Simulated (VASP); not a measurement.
# Be2C (Fm-3m) in VASP: single point with PBE

Aim: the single point of Be2C with PBE.

All numbers are computed with VASP 6.6.1; they aren't measurements. Logs are shortened: lines on timing, memory, paths and dates and some standing lists are left out, and cuts for length are marked.

### Step 1. The cell of the first run

It takes space group Fm-3m (No. 225, cubic). Conventional cell: a = 4.373 Å, b = 4.373 Å, c = 4.373 Å, α = 90.00°, β = 90.00°, γ = 90.00°. C (site symmetry m-3m) has 8 Be at 1.89 Å within 2.5 Å. Within 2.5 Å of Be (site symmetry -43m) lie 4 C at 1.89 Å and 6 Be at 2.19 Å.

### Step 2. Single point, PBE

File INCAR:

```
PREC = Accurate
ENCUT = 600
EDIFF = 1E-6
ISMEAR = 0
SIGMA = 0.01
LREAL = False
LASPH = True
NELM = 120
ALGO = Normal
ISIF = 2
LWAVE = False
LCHARG = True
GGA = PE
LELF = True
LVHAR = True
NBANDS = 11
GGA_COMPAT = False
```

File KPOINTS:

```
regular mesh
0
Gamma
  9 9 9
```

File POSCAR:

```
Be2C
1.0
    0.0000000000      2.1864370377      2.1864370377
    2.1864370377      0.0000000000      2.1864370377
    2.1864370377      2.1864370377      0.0000000000
C Be
1 2
Direct
    0.0000000000      0.0000000000      0.0000000000
    0.7500000000      0.7500000000      0.7500000000
    0.2500000000      0.2500000000      0.2500000000
```

Potentials or basis: VASP PAW PBE potentials, release 64 (C, Be).

Command:

```
> cat potpaw_PBE.64/C/POTCAR potpaw_PBE.64/Be/POTCAR > POTCAR
> mpirun -np 1 vasp_std > vasp.out
```

OUTCAR:

```text
PREC = Accurate
   ENCUT = 600
   EDIFF = 1E-6
   ISMEAR = 0
   LREAL = False
   LASPH = True
   NELM = 120
   ISIF = 2
   GGA = PE

 ion  position               nearest neighbor table
   1  0.000  0.000  0.000-   2 1.89   2 1.89   2 1.89   2 1.89   3 1.89   3 1.89   3 1.89   3 1.89

   2  0.750  0.750  0.750-   1 1.89   1 1.89   1 1.89   1 1.89   3 2.19   3 2.19   3 2.19   3 2.19
                             3 2.19   3 2.19
   3  0.250  0.250  0.250-   1 1.89   1 1.89   1 1.89   1 1.89   2 2.19   2 2.19   2 2.19   2 2.19
                             2 2.19   2 2.19

  LATTYP: Found a face centered cubic cell.
 ALAT       =     4.3728740754

  Lattice vectors:

 A1 = (   0.0000000000,   2.1864370377,   2.1864370377)
 A2 = (   2.1864370377,   0.0000000000,   2.1864370377)
 A3 = (   2.1864370377,   2.1864370377,   0.0000000000)

Analysis of symmetry for initial positions (statically):
=====================================================================
 Subroutine PRICEL returns:
 Original cell was already a primitive cell.

 Routine SETGRP: Setting up the symmetry group for a
 face centered cubic supercell.

 Subroutine GETGRP returns: Found 48 space group operations
 (whereof 48 operations were pure point group operations)
 out of a pool of 48 trial point group operations.

The static configuration has the point symmetry O_h .

Analysis of symmetry for dynamics (positions and initial velocities):
=====================================================================
 Subroutine PRICEL returns:
 Original cell was already a primitive cell.

 Routine SETGRP: Setting up the symmetry group for a
 face centered cubic supercell.

 Subroutine GETGRP returns: Found 48 space group operations
 (whereof 48 operations were pure point group operations)
 out of a pool of 48 trial point group operations.

The dynamic configuration has the point symmetry O_h .

 Subroutine INISYM returns: Found 48 space group operations
 (whereof 48 operations are pure point group operations),
 and found     1 'primitive' translations

----------------------------------------------------------------------------------------

                                     Primitive cell

  volume of cell :      20.9046

  direct lattice vectors                    reciprocal lattice vectors
     0.000000000  2.186437038  2.186437038    -0.228682551  0.228682551  0.228682551
     2.186437038  0.000000000  2.186437038     0.228682551 -0.228682551  0.228682551
     2.186437038  2.186437038  0.000000000     0.228682551  0.228682551 -0.228682551

  length of vectors
     3.092088912  3.092088912  3.092088912     0.396089798  0.396089798  0.396089798

  position of ions in fractional coordinates (direct lattice)
     0.000000000  0.000000000  0.000000000
     0.750000000  0.750000000  0.750000000
     0.250000000  0.250000000  0.250000000

  ion indices of the primitive-cell ions
   primitive index   ion index
                 1           1
                 2           2
                 3           3

----------------------------------------------------------------------------------------

 KPOINTS: regular mesh

Automatic generation of k-mesh.
 Grid dimensions read from file:
 generate k-points for:    9    9    9

 Generating k-lattice:

  Cartesian coordinates                     Fractional coordinates (reciprocal lattice)
    -0.025409172  0.025409172  0.025409172     0.111111111  0.000000000  0.000000000
     0.025409172 -0.025409172  0.025409172     0.000000000  0.111111111  0.000000000
     0.025409172  0.025409172 -0.025409172     0.000000000  0.000000000  0.111111111

  Length of vectors
     0.044009978  0.044009978  0.044009978

  Shift w.r.t. Gamma in fractional coordinates (k-lattice)
     0.000000000  0.000000000  0.000000000

 Subroutine IBZKPT returns following result:
 ===========================================

 Found     35 irreducible k-points:

 Following reciprocal coordinates:
            Coordinates               Weight
  0.000000  0.000000  0.000000      1.000000
  0.111111  0.000000  0.000000      8.000000
  0.222222  0.000000  0.000000      8.000000
  0.333333  0.000000  0.000000      8.000000
  0.444444  0.000000  0.000000      8.000000
  0.111111  0.111111  0.000000      6.000000
[... 16 lines left out ...]
 -0.333333  0.333333  0.000000     12.000000
  0.444444  0.444444  0.000000      6.000000
 [... further k-points ...]
   k-points           NKPTS =     35   k-points in BZ     NKDIM =     35   number of bands    NBANDS=     11
   number of dos      NEDOS =    301   number of ions     NIONS =      3
   total plane-waves  NPLWV =  21952
   dimension x,y,z NGX =    28 NGY =   28 NGZ =   28
   dimension x,y,z NGXF=    56 NGYF=   56 NGZF=   56
   ions per type =               1   2
   NGX,Y,Z   is equivalent  to a cutoff of  15.05, 15.05, 15.05 a.u.
   NGXF,Y,Z  is equivalent  to a cutoff of  30.11, 30.11, 30.11 a.u.
 SYSTEM =  unknown system
   PREC   = accura    normal or accurate (medium, high low for compatibility)
   ISTART =      0    job   : 0-new  1-cont  2-samecut
   ICHARG =      2    charge: 1-file 2-atom 10-const
   ISPIN  =      1    spin polarized calculation?
   LNONCOLLINEAR =      F non collinear calculations
   LSORBIT =      F    spin-orbit coupling
   LASPH  =      T    aspherical Exc in radial PAW
   ENCUT  =  600.0 eV  44.10 Ry    6.64 a.u.   6.18  6.18  6.18*2*pi/ulx,y,z
   NELM   =    120;   NELMIN=  2; NELMDL= -5     # of ELM steps
   EDIFF  = 0.1E-05   stopping-criterion for ELM
   LREAL  =      F    real-space projection
   EDIFFG = 0.1E-04   stopping-criterion for IOM
   NSW    =      0    number of steps for IOM
   IBRION =     -1    ionic relax: 0-MD 1-quasi-New 2-CG
   NFREE  =      0    steps in history (QN), initial steepest desc. (CG)
   ISIF   =      2    stress and relaxation
   ISYM   =      2    0-nonsym 1-usesym 2-fastsym
   POTIM  = 0.5000    time-step for ionic-motion
   TEBEG  =    0.0;   TEEND  =   0.0 temperature during run
   PSTRESS=    0.0 pullay stress
   NELECT =       8.0000    total number of electrons
   NUPDOWN=      -1.0000    fix difference up-down
   EMIN   =  10.00;   EMAX   =-10.00  energy-range for DOS
   EFERMI =   0.00;   METHOD = LEGACY
   ISMEAR =     0;   SIGMA  =   0.01  broadening in eV -4-tet -1-fermi 0-gaus
   EFERMI_NEDOS =   21; number of points for ismear=-14 and -15
   IALGO  =     38    algorithm
   IMIX   =      4    mixing-type and parameters
     AMIX     =   0.40;   BMIX     =  1.00
     AMIX_MAG =   1.60;   BMIX_MAG =  1.00
  volume/ion in A,a.u.               =       6.97        47.02
  Fermi-wavevector in a.u.,A,eV,Ry     =   1.188569  2.246070 19.220910  1.412697
  Thomas-Fermi vector in A             =   2.324696
   LORBIT       =      0    0 simple, 1 ext, 2 COOP (PROOUT), +10 PAW based schemes
   GGA     = PE    functional components
   LHFCALC =     F    Hartree Fock is set to
   AEXX    =    0.0000 exact exchange contribution
   IVDW    =     0    specifies the selected vdW correction
   LEPSILON=     F    determine dielectric tensor
   LRPA    =     F    only Hartree local field effects (RPA)
 non-spin polarized calculation
 Gauss-broadening in eV      SIGMA  =   0.01
  energy-cutoff  :      600.00
  volume of cell :       20.90
 maximum number of plane-waves:       725
 NGX is ok and might be reduce to    28
   NGX = 13   NGY = 13   NGZ = 13

 number of electron       8.0000000 magnetization

 Free energy of the ion-electron system (eV)
  ---------------------------------------------------
  ext. energy  EPLUGINS =         0.00000000
  ---------------------------------------------------
  free energy    TOTEN  =       -17.44653172 eV

  energy without entropy =      -17.44653172  energy(sigma->0) =      -17.44653172

 E-fermi :   7.5084     XC(G=0): -11.3213

 val. band max:        7.4399868454   @ k =   0.0000   0.0000   0.0000
 cond. band min:       8.7259309933   @ k =   0.4444   0.4444   0.0000
 fundamental gap:      1.2859441480
 Fermi energy:         7.5084184516

 k-point     1 :       0.0000    0.0000    0.0000
  band No.  band energies     occupation
      1      -7.3809      2.00000
      2       7.4400      2.00000
      3       7.4400      2.00000
      4       7.4400      2.00000
      5      11.5114      0.00000
      6      11.5114      0.00000
      7      11.5114      0.00000
      8      13.8602      0.00000
      9      20.3756      0.00000
     10      20.3756      0.00000
     11      20.3756      0.00000

 k-point     2 :       0.1111    0.0000    0.0000
  band No.  band energies     occupation
      1      -7.1874      2.00000
      2       5.9051      2.00000
      3       7.0866      2.00000
      4       7.0866      2.00000
      5      12.0266      0.00000
      6      12.0266      0.00000
      7      12.4009      0.00000
      8      14.3680      0.00000
      9      19.2145      0.00000
     10      19.2145      0.00000
     11      20.8117      0.00000

 k-point     3 :       0.2222    0.0000    0.0000
  band No.  band energies     occupation
      1      -6.6175      2.00000
      2       3.3386      2.00000
      3       6.4521      2.00000
      4       6.4521      2.00000
      5      12.7663      0.00000
      6      12.7663      0.00000
      7      13.2226      0.00000
      8      15.5688      0.00000
      9      18.4468      0.00000
     10      18.4468      0.00000
     11      21.9723      0.00000
[... 267 lines left out ...]
 k-point    23 :      -0.3333    0.3333    0.0000
  band No.  band energies     occupation
      1      -3.8766      2.00000
      2       0.3277      2.00000
      3       1.6437      2.00000
      4       4.0872      2.00000
      5      11.3190      0.00000
      6      17.0950      0.00000
      7      17.9014      0.00000
      8      17.9614      0.00000
      9      18.1516      0.00000
     10      19.3559      0.00000
     11      24.4747      0.00000

 k-point    24 :       0.4444    0.4444    0.0000
  band No.  band energies     occupation
      1      -4.0656      2.00000
      2       1.0712      2.00000
      3       2.9156      2.00000
      4       2.9156      2.00000
      5       8.7259      0.00000
      6      12.9165      0.00000
      7      19.8250      0.00000
      8      19.8250      0.00000
      9      22.0781      0.00000
     10      23.7362      0.00000
     11      23.7362      0.00000

 [... further k-points ...]

------------------------ aborting loop because EDIFF is reached ----------------------------------------

  FORCE on cell =-STRESS in cart. coord.  units (eV):
  Direction    XX          YY          ZZ          XY          YZ          ZX
  --------------------------------------------------------------------------------------
  -------------------------------------------------------------------------------------
  Total       -0.7339998     -0.7339998     -0.7339998      0.0000000      0.0000000      0.0000000
  in kB      -56.2555790    -56.2555790    -56.2555790      0.0000000      0.0000000      0.0000000
  external PRESSURE =     -56.2555790 kB  Pullay stress =       0.0000000 kB

 VOLUME and BASIS-vectors are now :
 -----------------------------------------------------------------------------
  energy-cutoff  :      600.00
  volume of cell :       20.90
      direct lattice vectors                 reciprocal lattice vectors
     0.000000000  2.186437038  2.186437038    -0.228682551  0.228682551  0.228682551
     2.186437038  0.000000000  2.186437038     0.228682551 -0.228682551  0.228682551
     2.186437038  2.186437038  0.000000000     0.228682551  0.228682551 -0.228682551

 POSITION                                       TOTAL-FORCE (eV/Angst)
 -----------------------------------------------------------------------------------
      0.00000      0.00000      0.00000        -0.000000     -0.000000     -0.000000
      3.27966      3.27966      3.27966        -0.000000     -0.000000     -0.000000
      1.09322      1.09322      1.09322         0.000000      0.000000      0.000000
 -----------------------------------------------------------------------------------
    total drift:                               -0.000000     -0.000000      0.000000

  FREE ENERGIE OF THE ION-ELECTRON SYSTEM (eV)
  ---------------------------------------------------
  free  energy   TOTEN  =       -17.4465317205 eV

  energy  without entropy=      -17.4465317205  energy(sigma->0) =      -17.44653172
```

It took 12 s on 1 thread of Intel Xeon Platinum 8259CL at 2.50GHz (Skylake/Cascade Lake), shared host; peak memory 0.15 GiB.

What came out:

- Free energy: -17.4465 eV
- Pressure: -5.6 GPa
- Band gap on the k mesh: 1.29 eV (least direct gap 4.07 eV)

Caveat: the cell stands under tension; an odd mesh through Γ misses points on the zone boundary, where band edges can lie.
